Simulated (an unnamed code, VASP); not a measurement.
# Al31Ga5N36 (Al0.87Ga0.13N, wurtzite): VASP beside the unnamed code

Aim: how closely do two programs agree when they are given the same cell, functional and k mesh? The cell is invented: As first built, before any earlier steps moved the atoms or strained the cell (in the runner's words): 3x3x2 conventional cells of the AlN type (72 atoms: 36 N, 31 Al, 5 Ga); Al/Ga share their sites, the best of 600 random draws by like-pair counts in two shells; start lattice by linear mixing of the end members' cells; atoms moved at random by 0.02 A. It may not be a known or stable phase. The structure shown is the end of the unnamed-code relaxation below.

Main program and level: unnamed code; plane waves, with VASP 6.6.1 beside it; PBE and PBE with D3(BJ).

## 1. The starting structure

The cell holds 72 atoms: 36 N, 31 Al and 5 Ga. Its edges and angles: a = 9.424 Å, b = 9.424 Å, c = 10.108 Å, α = 90.0°, β = 90.0°, γ = 120.0°. It derives from AlN (AlN type, space group 186), repeated 3×3×2. As first built, before any earlier steps moved the atoms or strained the cell (in the runner's words): 3x3x2 conventional cells of the AlN type (72 atoms: 36 N, 31 Al, 5 Ga); Al/Ga share their sites, the best of 600 random draws by like-pair counts in two shells; start lattice by linear mixing of the end members' cells; atoms moved at random by 0.02 A.

Coordinates:

```xyz
72
Lattice="9.4243 0.0000 0.0003 -4.7121 8.1614 0.0000 0.0004 0.0003 10.1075" Properties=species:S:1:pos:R:3 pbc="T T T"
N     0.0047    1.8104    1.9324
N     1.6159    0.8779    4.4141
N     0.0397    1.7900    6.9918
N     1.5724    0.9034    9.5027
N    -1.5759    4.5385    1.9160
N    -0.0017    3.6747    4.4180
N    -1.6098    4.5581    6.9467
N    -0.0006    3.6282    9.5643
N    -3.1393    7.2489    1.9048
N    -1.5687    6.3510    4.4353
N    -3.1396    7.2541    6.9657
N    -1.5682    6.3466    9.4912
N     3.1468    1.7639    1.8980
N     4.7131    0.9020    4.4345
N     3.1421    1.7624    6.9590
N     4.7177    0.9045    9.4899
N     1.5362    4.5616    1.9094
N     3.1458    3.6240    4.5018
N     1.5689    4.5797    6.9395
N     3.1438    3.6272    9.5561
N     0.0004    7.2534    1.9085
N     1.5686    6.3517    4.4312
N     0.0015    7.2530    6.9656
N     1.5732    6.3498    9.4920
N     6.2774    1.8164    1.9184
N     7.8110    0.8809    4.4200
N     6.2441    1.8366    6.9494
N     7.8527    0.9043    9.5672
N     4.7571    4.5589    1.9012
N     6.2839    3.6264    4.4323
N     4.7572    4.5594    6.9553
N     6.2875    3.6249    9.4920
N     3.1438    7.2459    1.9182
N     4.7169    6.3486    4.4356
N     3.1436    7.2071    6.9478
N     4.7132    6.3499    9.4902
Al    0.0083    1.8087    0.0166
Al    1.5750    0.8924    2.5084
Al    1.5850    0.8869    7.5873
Al   -1.5783    4.5387    0.0030
Al   -0.0083    3.6324    2.5076
Al   -1.5776    4.5423    5.0313
Al   -3.1396    7.2504   10.0965
Al   -1.5701    6.3498    2.5147
Al   -3.1359    7.2475    5.0425
Al   -1.5721    6.3538    7.5678
Al    3.1465    1.8022   10.0996
Al    4.7171    0.8969    2.5183
Al    3.1505    1.7996    5.0463
Al    4.7131    0.8973    7.5713
Al    1.5713    4.5447    0.0062
Al    1.5690    4.5475    5.0346
Al    0.0021    7.2538   10.0958
Al    1.5669    6.3573    2.5189
Al    0.0015    7.2536    5.0402
Al    1.5681    6.3571    7.5733
Al    6.2751    1.8178    0.0035
Al    7.8487    0.9018    2.5060
Al    6.2725    1.8154    5.0319
Al    4.7245    4.5399   10.0988
Al    6.2910    3.6271    2.5186
Al    4.7250    4.5394    5.0448
Al    6.2839    3.6317    7.5728
Al    3.1432    7.2425    0.0034
Al    4.7202    6.3543    2.5179
Al    3.1390    7.2427    5.0321
Al    4.7215    6.3506    7.5706
Ga    0.0042    1.8106    5.0290
Ga   -0.0065    3.6406    7.5930
Ga    3.1465    3.6246    2.5250
Ga    3.1507    3.6264    7.5771
Ga    7.8424    0.8954    7.5919
```

## 2. The unnamed code: relaxation, PBE

The unnamed code runs on its default PAW (the set named soft_2) files.

This run makes the geometry at which the two programs are then compared.

The input, input.yaml:

```yaml
crystal:
  lattice:
    - [9.42433, 4.0e-05, 0.00034]
    - [-4.71213, 8.16141, 4.0e-05]
    - [0.00036, 0.00025, 10.10751]
  atoms:
    - { symbol: "N", position: [0.1114, 0.22182, 0.19118] }
    - { symbol: "N", position: [0.22522, 0.10755, 0.43671] }
    - { symbol: "N", position: [0.11383, 0.2193, 0.69174] }
    - { symbol: "N", position: [0.22214, 0.11066, 0.94015] }
    - { symbol: "N", position: [0.11082, 0.55609, 0.18956] }
    - { symbol: "N", position: [0.22492, 0.45024, 0.43709] }
    - { symbol: "N", position: [0.10839, 0.55847, 0.68728] }
    - { symbol: "N", position: [0.22216, 0.44452, 0.94625] }
    - { symbol: "N", position: [0.11098, 0.88819, 0.18845] }
    - { symbol: "N", position: [0.22261, 0.77816, 0.4388] }
    - { symbol: "N", position: [0.11124, 0.88881, 0.68915] }
    - { symbol: "N", position: [0.22236, 0.7776, 0.93901] }
    - { symbol: "N", position: [0.44195, 0.21612, 0.18777] }
    - { symbol: "N", position: [0.55534, 0.11051, 0.43871] }
    - { symbol: "N", position: [0.44134, 0.21592, 0.68848] }
    - { symbol: "N", position: [0.55595, 0.1108, 0.93888] }
    - { symbol: "N", position: [0.44245, 0.55892, 0.18889] }
    - { symbol: "N", position: [0.55579, 0.44403, 0.44537] }
    - { symbol: "N", position: [0.44701, 0.56112, 0.68655] }
    - { symbol: "N", position: [0.55575, 0.4444, 0.94543] }
    - { symbol: "N", position: [0.4444, 0.88873, 0.1888] }
    - { symbol: "N", position: [0.55554, 0.77824, 0.43838] }
    - { symbol: "N", position: [0.44446, 0.88867, 0.68913] }
    - { symbol: "N", position: [0.55589, 0.778, 0.93908] }
    - { symbol: "N", position: [0.77735, 0.22255, 0.18977] }
    - { symbol: "N", position: [0.88275, 0.10792, 0.43727] }
    - { symbol: "N", position: [0.77503, 0.22501, 0.68752] }
    - { symbol: "N", position: [0.88859, 0.11077, 0.94651] }
    - { symbol: "N", position: [0.78405, 0.55858, 0.18807] }
    - { symbol: "N", position: [0.88892, 0.44432, 0.43848] }
    - { symbol: "N", position: [0.78406, 0.55863, 0.6881] }
    - { symbol: "N", position: [0.88918, 0.44412, 0.93907] }
    - { symbol: "N", position: [0.77748, 0.88781, 0.18975] }
    - { symbol: "N", position: [0.88941, 0.77786, 0.43881] }
    - { symbol: "N", position: [0.77506, 0.88305, 0.68736] }
    - { symbol: "N", position: [0.88908, 0.77801, 0.93889] }
    - { symbol: Al, position: [0.11169, 0.22161, 0.00164] }
    - { symbol: Al, position: [0.22178, 0.10934, 0.24816] }
    - { symbol: Al, position: [0.22247, 0.10864, 0.75065] }
    - { symbol: Al, position: [0.11059, 0.55612, 0.00029] }
    - { symbol: Al, position: [0.22164, 0.44506, 0.24808] }
    - { symbol: Al, position: [0.11085, 0.55654, 0.49777] }
    - { symbol: Al, position: [0.11099, 0.88834, 0.9989] }
    - { symbol: Al, position: [0.2224, 0.77802, 0.24878] }
    - { symbol: Al, position: [0.11124, 0.88801, 0.49888] }
    - { symbol: Al, position: [0.2224, 0.77849, 0.74872] }
    - { symbol: Al, position: [0.44423, 0.22079, 0.9992] }
    - { symbol: Al, position: [0.55546, 0.10989, 0.24913] }
    - { symbol: Al, position: [0.44451, 0.22048, 0.49925] }
    - { symbol: Al, position: [0.55503, 0.10992, 0.74906] }
    - { symbol: Al, position: [0.44515, 0.55685, 0.0006] }
    - { symbol: Al, position: [0.44505, 0.55718, 0.49809] }
    - { symbol: Al, position: [0.44456, 0.88876, 0.99882] }
    - { symbol: Al, position: [0.55572, 0.77894, 0.24919] }
    - { symbol: Al, position: [0.44451, 0.88875, 0.49864] }
    - { symbol: Al, position: [0.55581, 0.7789, 0.74925] }
    - { symbol: Al, position: [0.7772, 0.22273, 0.00032] }
    - { symbol: Al, position: [0.88804, 0.11048, 0.2479] }
    - { symbol: Al, position: [0.77675, 0.22242, 0.49781] }
    - { symbol: Al, position: [0.77938, 0.55623, 0.99911] }
    - { symbol: Al, position: [0.88972, 0.44441, 0.24915] }
    - { symbol: Al, position: [0.77943, 0.55618, 0.49909] }
    - { symbol: Al, position: [0.88922, 0.44496, 0.74919] }
    - { symbol: Al, position: [0.77722, 0.88741, 0.00031] }
    - { symbol: Al, position: [0.89012, 0.77857, 0.24908] }
    - { symbol: Al, position: [0.77676, 0.88741, 0.49783] }
    - { symbol: Al, position: [0.89001, 0.7781, 0.74897] }
    - { symbol: Ga, position: [0.11134, 0.22183, 0.49755] }
    - { symbol: Ga, position: [0.2223, 0.44605, 0.75121] }
    - { symbol: Ga, position: [0.55591, 0.4441, 0.24979] }
    - { symbol: Ga, position: [0.55644, 0.44431, 0.74963] }
    - { symbol: Ga, position: [0.88695, 0.10968, 0.75108] }
kpoints:
  mp_grid: { grid: [2, 2, 2] }
hamiltonian:
  xc: pbe
scf:
  occupations: { method: fixed }
output:
  forces: true
  stress: true
relax:
  f_tol: 0.02
  max_steps: 25
  cell: { stress_tol: 0.1 }
basis:
  ecutwfc: "520 eV"
```

Run with:

```sh
dft run input.yaml --threads 8 --pin off --max-ram 15360MiB --backend cpu --events-out ev --progress --plain --runs-dir out
```

Numbers of over 12 decimals in the logs are rounded to 6 here.

Output:

```text
The last accepted step is kept in <dir> (removed where the run ends without a failure and the disk answers)
Engine: dft, aarch64-unknown-linux-gnu
Pseudopotentials: kind: paw
Pseudopotential: N, paw, valence charge 5, recommended cutoff 420 eV (normal), N.paw
Pseudopotential: Al, paw, valence charge 3, recommended cutoff 420 eV (normal), Al.paw
Pseudopotential: Ga, paw, valence charge 13, recommended cutoff 420 eV (normal), Ga.paw
Functional definition: PBE
  parameter kappa = 0.804
  parameter beta = 0.066725
  exchange = pbe_x(kappa = kappa, mu = beta*pi^2/3)
  correlation = pbe_c(beta = beta)
Crystal: 72 atoms, lattice volume = 777.429 Å³
Basis set: ecut = 520 eV, 20971 PW (Γ), exchange–correlation on 144×144×160 points (8 copies of the dense FFT grid, shifted against one another)
Bands: 241, of which v1, the nominal top of the filled ones, is band 169 counted from 1 (168 counted from 0)
Symmetry: 1 space group operations
Space group: P1 (ITA 1), of the structure as read, at distance tolerance 9.2e-5 Å
k-points: 8
Non-local potential: N, projectors of the file, l = 0: 2, l = 1: 2, l = 2: 1
Non-local potential: Al, projectors of the file, l = 0: 2, l = 1: 2, l = 2: 1
Non-local potential: Ga, projectors of the file, l = 0: 2, l = 1: 2, l = 2: 3, l = 3: 1
PAW form: soft (Blöchl's): semilocal exchange-correlation on the pseudo side does not see the compensation charge
PAW one-centre angular grid: N, 110 points (default); XC on 64 Gauss nodes
PAW one-centre angular grid: Al, 110 points (default); XC on 64 Gauss nodes
PAW one-centre angular grid: Ga, 590 points (default); XC on 64 Gauss nodes
Initial density: superposition of atomic densities (neutral atoms: chi_scale 0, normalization atom), corrected by the library's trained network
Initial wavefunctions: pseudopotential atomic-orbital guess
Functional: x = pbe(κ = 0.804, μ = 0.219515), c = pbe(β = 0.066725)
SCF iter   1: F=—  HF=-49491.421717 eV  |F-HF|=—  |Δ(HF+E_count)|=         —  Δρ=1.23e-3  dr2=1.96e-2  ethr=1.77e-3  ⟨swp⟩=5.0  Hψ=6533  notcnv=0  defer=548
preconditioner: auto → Resta (q_TF=auto, 2.375 Å⁻¹)  ε∞=4.0  [insulator: Δε(μ)=3.638 eV  Ē_g=14.066 eV  n_scr=162 (ndim 8)  ℏωp=24.5 eV  f_vac=0.000  ε∞_Penn≈4.0]
SCF iter   2: F=—  HF=-49491.418449 eV  |F-HF|=—  |Δ(HF+E_count)|=   3.27e-3  Δρ=7.06e-4  dr2=4.51e-3  ethr=5.81e-6  ⟨swp⟩=2.4  Hψ=2636  notcnv=0  defer=560
SCF iter   3: F=—  HF=-49491.418668 eV  |F-HF|=—  |Δ(HF+E_count)|=   2.19e-4  Δρ=2.77e-4  dr2=9.16e-4  ethr=1.34e-6  ⟨swp⟩=2.1  Hψ=2755  notcnv=0  defer=376
automatic band count: iteration 3 solves 218 bands in place of 241: the levels show a gap, and the empty bands left out lie too high to hold charge; the band table lists the bands solved (type scf.n_extra_bands for more)
SCF iter   4: F=—  HF=-49491.418564 eV  |F-HF|=—  |Δ(HF+E_count)|=   1.04e-4  Δρ=8.12e-5  dr2=5.31e-5  ethr=2.71e-7  ⟨swp⟩=2.0  Hψ=2734  notcnv=0  defer=376
SCF iter   5: F=—  HF=-49491.421127 eV  |F-HF|=—  |Δ(HF+E_count)|=   2.56e-3  Δρ=4.05e-5  dr2=1.11e-5  ethr=1.57e-8  ⟨swp⟩=2.0  Hψ=2743  notcnv=0  defer=354
SCF iter   6: F=—  HF=-49491.421125 eV  |F-HF|=—  |Δ(HF+E_count)|=   2.28e-6  Δρ=9.77e-6  dr2=5.41e-7  ethr=3.27e-9  ⟨swp⟩=2.0  Hψ=2740  notcnv=0  defer=354
SCF iter   7: F=-49491.421125 eV  HF=-49491.421125 eV  |F-HF|=4.75e-8  |Δ(HF+E_count)|=   1.67e-7  Δρ=3.57e-6  dr2=8.37e-8  ethr=2.96e-11  ⟨swp⟩=4.0  Hψ=5812  notcnv=0
SCF 1 converged in 7 iterations: F = -49491.421125 eV  dr2 = 8.37e-8
  greatest PAW one-centre occupation: 0.995 electrons in one spin orbital (limit 2), on the Ga atom at site 67 (counted from 0), in its partial waves of l = 2
relax step   1: F+E_penalty+E_count = -49491.42112523 eV  Δ(F+E_penalty+E_count) = +0.000e0 eV  max|allowed force component| = 1.769e-3 eV/Å  Δτ_max = 0.0000 Å  P = -0.002 GPa  Ω = 777.429 Å³  (7 SCF iters, dr2 threshold 1.00e-7 eV, accepted)
Initial density: handed on by an earlier stage of this run
Initial wavefunctions: pseudopotential atomic-orbital guess (no wavefunctions were taken with the density)
iter 1 solved again at ethr=5.79e-8 eV; its pass at ethr=3.10e-3 eV (dr2=1.96e-4 eV) is discarded
SCF iter   1: F=—  HF=-49491.418559 eV  |F-HF|=—  |Δ(HF+E_count)|=         —  Δρ=5.44e-6  dr2=1.60e-7  ethr=5.79e-8  ⟨swp⟩=3.0  Hψ=10684  notcnv=0  defer=560
preconditioner: auto → Resta (q_TF=auto, 2.375 Å⁻¹)  ε∞=4.0  [insulator: Δε(μ)=3.645 eV  Ē_g=14.058 eV  n_scr=162 (ndim 8)  ℏωp=24.5 eV  f_vac=0.000  ε∞_Penn≈4.0]
SCF iter   2: F=—  HF=-49491.421125 eV  |F-HF|=—  |Δ(HF+E_count)|=   2.57e-3  Δρ=3.00e-6  dr2=5.06e-8  ethr=4.74e-11  ⟨swp⟩=3.0  Hψ=3511  notcnv=0  defer=555
SCF iter   3: F=—  HF=-49491.421125 eV  |F-HF|=—  |Δ(HF+E_count)|=   3.03e-9  Δρ=1.82e-6  dr2=1.79e-8  ethr=1.50e-11  ⟨swp⟩=3.0  Hψ=2799  notcnv=0  defer=555
[...]
atom  22  N     -0.00022444     0.00038214    -0.00046771
  atom  23  N     -0.00077634    -0.00004270    -0.00064141
  atom  24  N     -0.00032067     0.00055417    -0.00023006
  atom  25  N      0.00030943     0.00019411     0.00029302
  atom  26  N      0.00030391    -0.00042326     0.00050397
  atom  27  N     -0.00026229     0.00017915    -0.00007709
  atom  28  N     -0.00097735     0.00054971    -0.00071865
  atom  29  N     -0.00177122     0.00082672    -0.00075260
  atom  30  N      0.00052111    -0.00094713     0.00012859
  atom  31  N     -0.00085939    -0.00037653     0.00036669
  atom  32  N      0.00012318    -0.00015237     0.00017643
  atom  33  N      0.00087122     0.00017653    -0.00050600
  atom  34  N      0.00042330     0.00083586    -0.00001874
  atom  35  N     -0.00098464     0.00075434     0.00100790
  atom  36  N     -0.00025070    -0.00054657    -0.00054267
  atom  37  Al     0.00110333    -0.00096316    -0.00096571
  atom  38  Al    -0.00024421    -0.00062680     0.00053551
  atom  39  Al     0.00017968    -0.00023606     0.00096863
  atom  40  Al    -0.00083461     0.00061471    -0.00088995
  atom  41  Al    -0.00083333     0.00113389     0.00015843
  atom  42  Al    -0.00095733     0.00071649     0.00064327
  atom  43  Al     0.00029204     0.00070583    -0.00066846
  atom  44  Al     0.00130484    -0.00047228     0.00009949
  atom  45  Al     0.00023304    -0.00025134     0.00051525
[...]
atom  65  Al    -0.00047116    -0.00140795    -0.00049291
  atom  66  Al    -0.00070335     0.00094053    -0.00042507
  atom  67  Al     0.00029642    -0.00048686     0.00059736
  atom  68  Ga    -0.00111577     0.00019161     0.00058967
  atom  69  Ga    -0.00011244     0.00083592     0.00057184
  atom  70  Ga     0.00131208    -0.00006965     0.00027199
  atom  71  Ga    -0.00003255     0.00077250     0.00095289
  atom  72  Ga     0.00115364    -0.00104803     0.00104612
  max |Σ_I F_I| component: 2.02e-5 eV/Å
--- Stress (GPa, compression-positive) ---
       -0.003127      -0.001026       0.000132
       -0.001026      -0.004416      -0.000145
        0.000132      -0.000154       0.001535
  P = ⅓ Tr σ = -0.0020 GPa (-0.020 kbar)
--- Relaxed structure (1 steps of the walk, 1 accepted, 1 SCFs on fresh bases) ---
  F+E_penalty+E_count = -49491.42112528 eV   max|allowed force component| = 1.771e-3 eV/Å   (the final SCF, on the basis selected at the relaxed cell)
  cell:  # Å, volume = 777.4293 Å³
    - [9.42433, 4.0e-5, 0.00034]
    - [-4.71213, 8.16141, 4.0e-5]
    - [0.00036, 0.00025, 10.10751]
  atoms:
    - { symbol: N, position: [0.111400, 0.221820, 0.19118] }
    - { symbol: N, position: [0.225220, 0.107550, 0.436710] }
    - { symbol: N, position: [0.11383, 0.219300, 0.69174] }
    - { symbol: N, position: [0.222140, 0.110660, 0.94015] }
    - { symbol: N, position: [0.11082, 0.556090, 0.189560] }
    - { symbol: N, position: [0.224920, 0.450240, 0.437090] }
    - { symbol: N, position: [0.108390, 0.558470, 0.687280] }
    - { symbol: N, position: [0.222160, 0.444520, 0.946250] }
    - { symbol: N, position: [0.110980, 0.888190, 0.188450] }
    - { symbol: N, position: [0.222610, 0.778160, 0.438800] }
    - { symbol: N, position: [0.111240, 0.888810, 0.689150] }
    - { symbol: N, position: [0.222360, 0.777600, 0.939010] }
    - { symbol: N, position: [0.441950, 0.216120, 0.18777] }
    - { symbol: N, position: [0.555340, 0.110510, 0.43871] }
    - { symbol: N, position: [0.441340, 0.215920, 0.688480] }
    - { symbol: N, position: [0.555950, 0.110800, 0.93888] }
    - { symbol: N, position: [0.442450, 0.558920, 0.18889] }
    - { symbol: N, position: [0.555790, 0.444030, 0.445370] }
    - { symbol: N, position: [0.447010, 0.561120, 0.68655] }
    - { symbol: N, position: [0.55575, 0.444400, 0.945430] }
    - { symbol: N, position: [0.444400, 0.888730, 0.1888] }
    - { symbol: N, position: [0.555540, 0.77824, 0.438380] }
    - { symbol: N, position: [0.444460, 0.888670, 0.689130] }
    - { symbol: N, position: [0.55589, 0.778000, 0.93908] }
[...]
- { symbol: N, position: [0.78405, 0.558580, 0.188070] }
    - { symbol: N, position: [0.888920, 0.44432, 0.43848] }
    - { symbol: N, position: [0.784060, 0.558630, 0.6881] }
    - { symbol: N, position: [0.889180, 0.444120, 0.939070] }
    - { symbol: N, position: [0.777480, 0.887810, 0.189750] }
    - { symbol: N, position: [0.88941, 0.777860, 0.438810] }
    - { symbol: N, position: [0.775060, 0.883050, 0.687360] }
    - { symbol: N, position: [0.889080, 0.778010, 0.93889] }
    - { symbol: Al, position: [0.111690, 0.221610, 0.00164] }
    - { symbol: Al, position: [0.221780, 0.109340, 0.248160] }
    - { symbol: Al, position: [0.222470, 0.108640, 0.750650] }
    - { symbol: Al, position: [0.11059, 0.556120, 0.00029] }
    - { symbol: Al, position: [0.221640, 0.445060, 0.248080] }
    - { symbol: Al, position: [0.110850, 0.55654, 0.497770] }
    - { symbol: Al, position: [0.110990, 0.88834, 0.9989] }
    - { symbol: Al, position: [0.2224, 0.77802, 0.248780] }
    - { symbol: Al, position: [0.111240, 0.88801, 0.498880] }
    - { symbol: Al, position: [0.222400, 0.778490, 0.748720] }
    - { symbol: Al, position: [0.444230, 0.220790, 0.999200] }
    - { symbol: Al, position: [0.555460, 0.109890, 0.24913] }
    - { symbol: Al, position: [0.444510, 0.220480, 0.499250] }
    - { symbol: Al, position: [0.555030, 0.109920, 0.749060] }
    - { symbol: Al, position: [0.44515, 0.556850, 0.0006] }
    - { symbol: Al, position: [0.445050, 0.557180, 0.49809] }
    - { symbol: Al, position: [0.444560, 0.888760, 0.998820] }
    - { symbol: Al, position: [0.555720, 0.778940, 0.249190] }
    - { symbol: Al, position: [0.44451, 0.888750, 0.498640] }
    - { symbol: Al, position: [0.555810, 0.778900, 0.74925] }
    - { symbol: Al, position: [0.777200, 0.222730, 0.00032] }
    - { symbol: Al, position: [0.888040, 0.110480, 0.2479] }
    - { symbol: Al, position: [0.77675, 0.222420, 0.497810] }
    - { symbol: Al, position: [0.779380, 0.556230, 0.99911] }
    - { symbol: Al, position: [0.889720, 0.444410, 0.249150] }
    - { symbol: Al, position: [0.779430, 0.556180, 0.499090] }
    - { symbol: Al, position: [0.889220, 0.444960, 0.749190] }
    - { symbol: Al, position: [0.777220, 0.887410, 0.00031] }
    - { symbol: Al, position: [0.890120, 0.778570, 0.249080] }
    - { symbol: Al, position: [0.776760, 0.887410, 0.497830] }
    - { symbol: Al, position: [0.890010, 0.778100, 0.748970] }
    - { symbol: Ga, position: [0.11134, 0.221830, 0.497550] }
    - { symbol: Ga, position: [0.222300, 0.446050, 0.751210] }
    - { symbol: Ga, position: [0.555910, 0.444100, 0.249790] }
    - { symbol: Ga, position: [0.556440, 0.444310, 0.749630] }
    - { symbol: Ga, position: [0.88695, 0.109680, 0.75108] }
```

The job ended after 32 s (8 threads of Arm Neoverse V2, shared host; peak memory 8.6 GiB).

In the SCF lines HF is the Harris–Foulkes energy and dr2 the Hartree energy of the density residual, in eV; the loop may stop once dr2 is under the threshold and the program's other checks hold. Hψ counts applications of the Hamiltonian.

(Part 1 of 3 ends here.)

[Lines on the potential files, build, host, timing and source positions are cut from VASP's logs without a mark.]

[Logs are printed without paths, hosts, clocks, repeated set-up lines and the standing remarks that a program may print on its own settings, such as how far it seeks lower states.]

[Hosts, paths, dates, database ids (printed as entryN), source tags and the programs' standing remarks are cut or masked in the printed files.]

[VASP runs that did not converge can be left out without a line of their own.]
